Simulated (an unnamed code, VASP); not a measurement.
# Cross-check of YbAs between VASP and the unnamed code

Wanted: the spread between two codes on one cell, functional and k mesh. Of the first pair: The cell is taken from a series of runs on this material, whose earlier steps may have relaxed, scaled, displaced or heated it; both programs get it as it stands.

Main program and level: unnamed code; plane waves, with VASP 6.6.1 beside it; PBEsol and PBE.

### Step 1. Set-up

The structure is cubic, space group Fm-3m (No. 225). The conventional cell has a = 5.698 Å, b = 5.698 Å, c = 5.698 Å, α = 90.00°, β = 90.00°, γ = 90.00°. Yb has 6 As at 2.85 Å nearest. As has 6 Yb at 2.85 Å nearest. Farther neighbours are not listed.

### Step 2. The unnamed code: relaxation of cell and atoms, PBEsol

The unnamed code runs on its default PAW (the set named soft_2) files.

The relaxed volume is the usual yardstick between codes: in a stiff, nearly cubic crystal its relative difference is about their pressure difference at one cell divided by the bulk modulus.

input.yaml

```yaml
crystal:
  lattice:
    - [0.0, 2.849, 2.849]
    - [2.849, 0.0, 2.849]
    - [2.849, 2.849, 0.0]
  atoms:
    - { symbol: Yb, position: [0.0, 0.0, 0.0], spin: 1.0 }
    - { symbol: As, position: [0.5, 0.5, 0.5] }
kpoints:
  mp_grid: { grid: [10, 10, 10] }
hamiltonian:
  xc: pbesol
scf:
  occupations: { method: gaussian, width: 0.1 }
output:
  forces: true
  stress: true
  eigenvalues: true
  populations: true
magnetization:
  spin_polarized: true
relax:
  adjacent_minimum: "off"
  f_tol: 0.005
  max_steps: 60
  cell: { stress_tol: 0.03 }
```

Command:

```sh
dft run input.yaml --threads 4 --pin off --max-ram 8192MiB --backend cpu --events-out ev --progress --plain --runs-dir out
```

Numbers of over 12 decimals in the logs are rounded to 6 here.

The program printed:

```text
Warning: where an SCF of this run starts from atoms to list the orders of its open shells, Yb (site 0, from 0) starts with 0.44 μB on its 4f shell and 0.44 μB on its 5d shell, in the place of the 1.00 μB that the deck gives it: its open shells can hold no more by Hund's first rule. To start from spheres of the given moment, type scf.initial_density.shell_occupations: []
Yb: projections on atomic orbitals take those of the free atom [Kr 4d10] 4f14 5s2 5p6 5d0 6s2, of charge +0.00 (hamiltonian.pseudopotentials.projection_atoms); the dataset's partial waves leave at most 1.5e-4 of an orbital's norm unspanned inside its sphere
Engine: dft, aarch64-unknown-linux-gnu
Pseudopotentials: kind: paw
Pseudopotential: Yb, paw, valence charge 24, recommended cutoff 420 eV (normal), Yb.paw
Pseudopotential: As, paw, valence charge 15, recommended cutoff 420 eV (normal), As.paw
Functional definition: PBEsol
  exchange = pbesol_x
  correlation = pbesol_c
Crystal: 2 atoms, lattice volume = 46.250 Å³
Basis set: ecut = 420 eV, 893 PW (Γ), exchange–correlation on 54×54×54 points (8 copies of the dense FFT grid, shifted against one another)
Bands: 24, of which v1, the nominal top of the filled ones, is band 20 counted from 1 (19 counted from 0)
Symmetry: 48 space group operations
Space group: Fm-3m (ITA 225), of the structure as read, at distance tolerance 3.6e-5 Å
Magnetic group: BNS 225.116 (UNI 1618), of the structure as read, at distance tolerance 3.6e-5 Å
k-points: 47 of 1000
Non-local potential: Yb, projectors of the file, l = 0: 3, l = 1: 2, l = 2: 2, l = 3: 3
Non-local potential: As, projectors of the file, l = 0: 2, l = 1: 2, l = 2: 3, l = 3: 1
PAW form: soft (Blöchl's): semilocal exchange-correlation on the pseudo side does not see the compensation charge
PAW frozen core: Yb, regenerated for the run's functional, and the local potential with it (the file was generated under x = pbe(κ = 0.804, μ = 0.219515), c = pbe(β = 0.066725))
PAW frozen core: As, regenerated for the run's functional, and the local potential with it (the file was generated under x = pbe(κ = 0.804, μ = 0.219515), c = pbe(β = 0.066725))
PAW one-centre angular grid: Yb, 590 points (default); XC on 64 Gauss nodes
PAW one-centre angular grid: As, 590 points (default); XC on 64 Gauss nodes
Initial density: superposition of atomic densities (chi_scale 0.1, normalization cell)
Starting moments: Σ|m| = 1 μB on 1 of 2 sites
Initial wavefunctions: pseudopotential atomic-orbital guess
Functional: x = pbesol(κ = 0.804, μ = 0.123457), c = pbesol(β = 0.046)
iter 1 solved again at ethr=2.59e-3 eV; its pass at ethr=3.10e-3 eV (dr2=1.01e0 eV) is discarded
SCF iter   1: F=—  HF=-18491.980013 eV  |F-HF|=—  |Δ(HF+E_count)|=         —  Δρ=3.74e-2 (↑3.74e-2 ↓1.37e-2)  dr2=1.02e0  dr2_m=1.38e-1  M=0.299 μB ∫|m|=0.299 μB  β_m=0.30  ethr=2.59e-3  ⟨swp⟩=1.0  Hψ=12319  notcnv=0
Mixer restart at iter 1: flushing history
preconditioner: auto → Kerker (q_TF=auto, 2.652 Å⁻¹)  [metal: Δε(μ)=0.008 eV  Ē_g=11.030 eV  σ=0.100 eV  W_gap=0.04  n_scr=14 (ndim 8)  ℏωp=28.4 eV  f_vac=0.000  D(μ)=3.37/eV (n_scr^D=26)]
spin=Collinear: Kerker preconditioning applied to the charge; magnetization (m = ρ↑ − ρ↓) channel mixes plain (no charge-response kernel on spin).
SCF iter   2: F=—  HF=-18491.969814 eV  |F-HF|=—  |Δ(HF+E_count)|=   1.02e-2  Δρ=2.28e-2 (↑2.28e-2 ↓1.31e-2)  dr2=3.73e-1  dr2_m=8.90e-2  M=0.257 μB ∫|m|=0.257 μB  β_m=0.43  ethr=2.59e-3  ⟨swp⟩=2.9  Hψ=3611  notcnv=0
SCF iter   3: F=—  HF=-18491.925519 eV  |F-HF|=—  |Δ(HF+E_count)|=   4.43e-2  Δρ=1.79e-2 (↑1.79e-2 ↓6.75e-3)  dr2=2.86e-1  dr2_m=2.77e-2  M=0.212 μB ∫|m|=0.212 μB  β_m=0.43  ethr=9.56e-4  ⟨swp⟩=2.4  Hψ=4546  notcnv=0  defer=12
SCF iter   4: F=—  HF=-18491.881150 eV  |F-HF|=—  |Δ(HF+E_count)|=   4.44e-2  Δρ=4.39e-3 (↑4.39e-3 ↓4.33e-3)  dr2=1.11e-2  dr2_m=5.98e-3  M=0.094 μB ∫|m|=0.095 μB  β_m=0.68  ethr=7.33e-4  ⟨swp⟩=3.0  Hψ=4383  notcnv=0  defer=12
SCF iter   5: F=—  HF=-18491.880099 eV  |F-HF|=—  |Δ(HF+E_count)|=   1.05e-3  Δρ=4.47e-3 (↑1.10e-3 ↓4.47e-3)  dr2=5.43e-3  dr2_m=2.23e-3  M=0.038 μB ∫|m|=0.042 μB  β_m=0.84  ethr=2.84e-5  ⟨swp⟩=2.3  Hψ=5160  notcnv=0  defer=13
SCF iter   6: F=—  HF=-18491.886519 eV  |F-HF|=—  |Δ(HF+E_count)|=   6.42e-3  Δρ=2.24e-3 (↑1.52e-3 ↓2.24e-3)  dr2=4.80e-4  dr2_m=1.47e-3  M=0.026 μB ∫|m|=0.026 μB  β_m=0.92  ethr=1.39e-5  ⟨swp⟩=2.0  Hψ=4128  notcnv=0  defer=12
SCF iter   7: F=—  HF=-18491.887449 eV  |F-HF|=—  |Δ(HF+E_count)|=   9.31e-4  Δρ=1.21e-3 (↑8.36e-4 ↓1.21e-3)  dr2=2.16e-4  dr2_m=4.28e-4  M=0.012 μB ∫|m|=0.012 μB  β_m=0.90  ethr=1.23e-6  ⟨swp⟩=2.4  Hψ=4181  notcnv=0  defer=12
SCF iter   8: F=—  HF=-18491.887311 eV  |F-HF|=—  |Δ(HF+E_count)|=   1.39e-4  Δρ=8.22e-4 (↑7.94e-4 ↓8.22e-4)  dr2=3.56e-5  dr2_m=2.73e-4  M=0.009 μB ∫|m|=0.009 μB  β_m=0.95  ethr=5.54e-7  ⟨swp⟩=2.7  Hψ=4431  notcnv=0  defer=12
[...]
SCF iter   2: F=—  HF=-18491.887319 eV  |F-HF|=—  |Δ(HF+E_count)|=   4.95e-7  Δρ=1.70e-6 (↑1.45e-6 ↓1.70e-6)  dr2=3.16e-9  dr2_m=8.69e-12  M=-0.000 μB ∫|m|=0.000 μB  β_m=0.30  ethr=1.45e-12  ⟨swp⟩=4.1  Hψ=7403  notcnv=0
SCF iter   3: F=—  HF=-18491.887319 eV  |F-HF|=—  |Δ(HF+E_count)|=   1.66e-9  Δρ=6.98e-7 (↑4.67e-7 ↓6.98e-7)  dr2=3.49e-10  dr2_m=1.15e-11  M=-0.000 μB ∫|m|=0.000 μB  β_m=0.65  ethr=1.45e-12  ⟨swp⟩=2.9  Hψ=4394  notcnv=0
SCF iter   4: F=—  HF=-18491.887319 eV  |F-HF|=—  |Δ(HF+E_count)|=  2.55e-11  Δρ=3.04e-7 (↑3.04e-7 ↓1.37e-7)  dr2=5.89e-11  dr2_m=4.83e-12  M=-0.000 μB ∫|m|=0.000 μB  β_m=0.70  ethr=1.00e-12  ⟨swp⟩=2.2  Hψ=4097  notcnv=0
SCF iter   5: F=—  HF=-18491.887319 eV  |F-HF|=—  |Δ(HF+E_count)|=  2.55e-11  Δρ=3.20e-7 (↑3.20e-7 ↓1.62e-7)  dr2=7.08e-11  dr2_m=3.11e-12  M=-0.000 μB ∫|m|=0.000 μB  β_m=0.69  ethr=1.00e-12  ⟨swp⟩=1.0  Hψ=2256  notcnv=0
SCF iter   6: F=—  HF=-18491.887319 eV  |F-HF|=—  |Δ(HF+E_count)|=    0.00e0  Δρ=3.16e-7 (↑3.16e-7 ↓2.15e-7)  dr2=8.32e-11  dr2_m=1.20e-12  M=-0.000 μB ∫|m|=0.000 μB  β_m=0.85  ethr=1.00e-12  ⟨swp⟩=1.0  Hψ=2256  notcnv=0
SCF iter   7: F=—  HF=-18491.887319 eV  |F-HF|=—  |Δ(HF+E_count)|=  2.55e-11  Δρ=1.92e-7 (↑1.92e-7 ↓1.36e-7)  dr2=3.22e-11  dr2_m=3.73e-13  M=-0.000 μB ∫|m|=0.000 μB  β_m=0.62  ethr=1.00e-12  ⟨swp⟩=1.0  Hψ=2256  notcnv=0
SCF iter   8: F=—  HF=-18491.887319 eV  |F-HF|=—  |Δ(HF+E_count)|=  7.28e-12  Δρ=9.83e-8 (↑9.83e-8 ↓8.35e-8)  dr2=1.00e-11  dr2_m=2.59e-14  M=-0.000 μB ∫|m|=0.000 μB  β_m=0.41  ethr=1.00e-12  ⟨swp⟩=1.0  Hψ=2256  notcnv=0
SCF iter   9: F=—  HF=-18491.887319 eV  |F-HF|=—  |Δ(HF+E_count)|=  7.28e-12  Δρ=4.69e-8 (↑4.69e-8 ↓3.10e-8)  dr2=1.61e-12  dr2_m=3.59e-14  M=-0.000 μB ∫|m|=0.000 μB  β_m=0.71  ethr=1.00e-12  ⟨swp⟩=1.0  Hψ=2258  notcnv=0
SCF iter  10: F=—  HF=-18491.887319 eV  |F-HF|=—  |Δ(HF+E_count)|=    0.00e0  Δρ=8.39e-9 (↑6.47e-9 ↓8.39e-9)  dr2=8.72e-14  dr2_m=1.81e-15  M=0.000 μB ∫|m|=0.000 μB  β_m=0.83  ethr=1.00e-12  ⟨swp⟩=1.0  Hψ=2258  notcnv=0
SCF iter  11: F=-18491.887319 eV  HF=-18491.887319 eV  |F-HF|=0.00e0  |Δ(HF+E_count)|=    0.00e0  Δρ=1.34e-8 (↑1.34e-8 ↓5.28e-9)  dr2=1.64e-13  dr2_m=1.59e-14  M=0.000 μB ∫|m|=0.000 μB  ethr=1.00e-12  ⟨swp⟩=4.6  Hψ=10589  notcnv=0
the starting moments were not kept: the SCF closed with an absolute magnetisation of 4.2e-7 μB, where they sum to 1 μB in size (1 site). That is at most 0.1 of that sum. Measured as dr2_m measures the in/out step, that magnetisation stands 3.1e-13 eV from none, at or under the dr2_threshold of 7.2e-12 eV: it is no larger than a step whose dr2_m would equal this threshold.
SCF 4 converged in 11 iterations: F = -18491.887319 eV  dr2 = 1.64e-13
relax step   4: F+E_penalty+E_count = -18491.88731949 eV  Δ(F+E_penalty+E_count) = +3.038e-6 eV  max|allowed force component| = 1.348e-30 eV/Å  Δτ_max = 0.0000 Å  P = -0.000 GPa  Ω = 46.208 Å³  stress off target by 4.17e-4 GPa  SCF on the basis re-selected at this cell (its energy is not comparable with the rows above)  (11 SCF iters)
basis re-selected at this cell: Δ(F+E_penalty+E_count) = +3.038e-6 eV, ΔP = -0.000 GPa vs the last step (what re-selecting the basis moved, of the pressure what is left beyond the Pulay correction that the steps carried, after the strain that the cell walked since its last selection, with what the two solves' SCF thresholds leave and, on support functions, any second-order correction that the steps lacked; it is no m [...]
SCF converged after 11 iterations
Magnetization: 0.0000 μB (19.5000 up, 19.5000 down)
Absolute magnetization: 0.0000 μB (∫|ρ↑−ρ↓|, with the PAW one-centre terms)
Spin contamination: 0.0000 ħ² per cell (⟨S²⟩ above its minimum at these occupations)
Per-site moments (μB) at R_I (Å): [(3.691938176260512e-7, 1.174862), (2.9162351223926308e-8, 1.174862)]
Free energy (F): -18491.887319 eV
Harris-Foulkes:  -18491.887319 eV  (|F-HF|=0.00e0)
Internal energy: -18491.871408 eV  (E = F + TS)
E sigma→0 (E₀):  -18491.879364 eV
Entropy (-TS):   -0.015912 eV (-7.956 meV/atom)
Fermi energy:    12.221221 eV
--- Per-component energies (eV) ---
  E_band       = -139.658185
  E_kinetic    = 468.625351
  E_local      = -7311.836269  (includes V_loc(G=0)·N_el)
  E_nonlocal   = -134.268510
  E_hartree    = 3381.260224
  E_xc         = -246.056219
  E_vxc        = -288.995392  (∫ρ·V_xc dr)
  E_paw        = -9018.174268  (= ΣΔE_a)
  E_vpaw       = 364.296143  (= ΣTr[D̂ρ^β])
  E_aug_tail   = 0.000010  (compensation charges beyond the density's cutoff)
  E_ewald      = -5633.517350
  E_core_change = 2.095623  (= ΣΔE_core)
  E_smearing   = -0.015912  (= −TS)
  E_closure    = -0.000000  (closes the sum)
  Σ components = -18491.887319   (vs F -18491.887319, Δ=0.00e0)
--- Forces (eV/Å), atoms counted from 1 ---
  atom   1  Yb    -0.00000000     0.00000000    -0.00000000
  atom   2  As     0.00000000    -0.00000000    -0.00000000
  max |Σ_I F_I| component: 3.48e-30 eV/Å
--- Stress (GPa, compression-positive) ---
       -0.000417      -0.000000      -0.000000
       -0.000000      -0.000417      -0.000000
       -0.000000      -0.000000      -0.000417
  P = ⅓ Tr σ = -0.0004 GPa (-0.004 kbar)
--- Band table (eV; the first three rows and the last of 94) ---
  k-point 0 ↑: bands = [... 16 lower, 11.9037, 13.8089, 13.8089, 13.8089, 15.0559, 15.0559, 15.0559, 16.1015]
  k-point 1 ↑: bands = [... 16 lower, 11.9040, 12.8999, 13.3049, 13.3049, 15.2952, 15.3071, 15.3071, 16.7450]
  k-point 2 ↑: bands = [... 16 lower, 11.9047, 12.1046, 12.5735, 12.5735, 15.4481, 15.8338, 15.8338, 18.0993]
  k-point 46 ↓: bands = [... 16 lower, 11.8519, 11.8679, 11.9375, 12.0102, 15.6562, 17.0359, 17.3734, 19.1203]
--- Relaxed structure (3 steps of the walk, 3 accepted, 1 SCFs on fresh bases) ---
  F+E_penalty+E_count = -18491.88731949 eV   max|allowed force component| = 1.348e-30 eV/Å   (the final SCF, on the basis selected at the relaxed cell)
  cell:  # Å, volume = 46.2081 Å³
    - [0, 2.848150, 2.848150]
    - [2.848150, 0, 2.848150]
    - [2.848150, 2.848150, 0]
  atoms:
    - { symbol: Yb, position: [0, 0, 0] }
    - { symbol: As, position: [0.5, 0.5, 0.5] }
--- Löwdin populations: 2 sites ---
  site symbol       q [e]    m [muB]
     0     Yb     23.9871     0.0000
     1     As     14.9780     0.0000
  spilling = 0.000896 (of n_electrons = 39.000000)
```

It took 17 s on 4 threads of Arm Neoverse N1, shared host; peak memory 0.43 GiB.

[end of part 1 of 2]

[Lines on the potential files, build, host, timing and source positions are cut from VASP's logs without a mark.]

[Logs are printed without paths, hosts, clocks, repeated set-up lines and the standing remarks that a program may print on its own settings, such as how far it seeks lower states.]

[Hosts, paths, dates, database ids (printed as entryN), source tags and the programs' standing remarks are cut or masked in the printed files.]

[VASP runs that did not converge can be left out without a line of their own.]
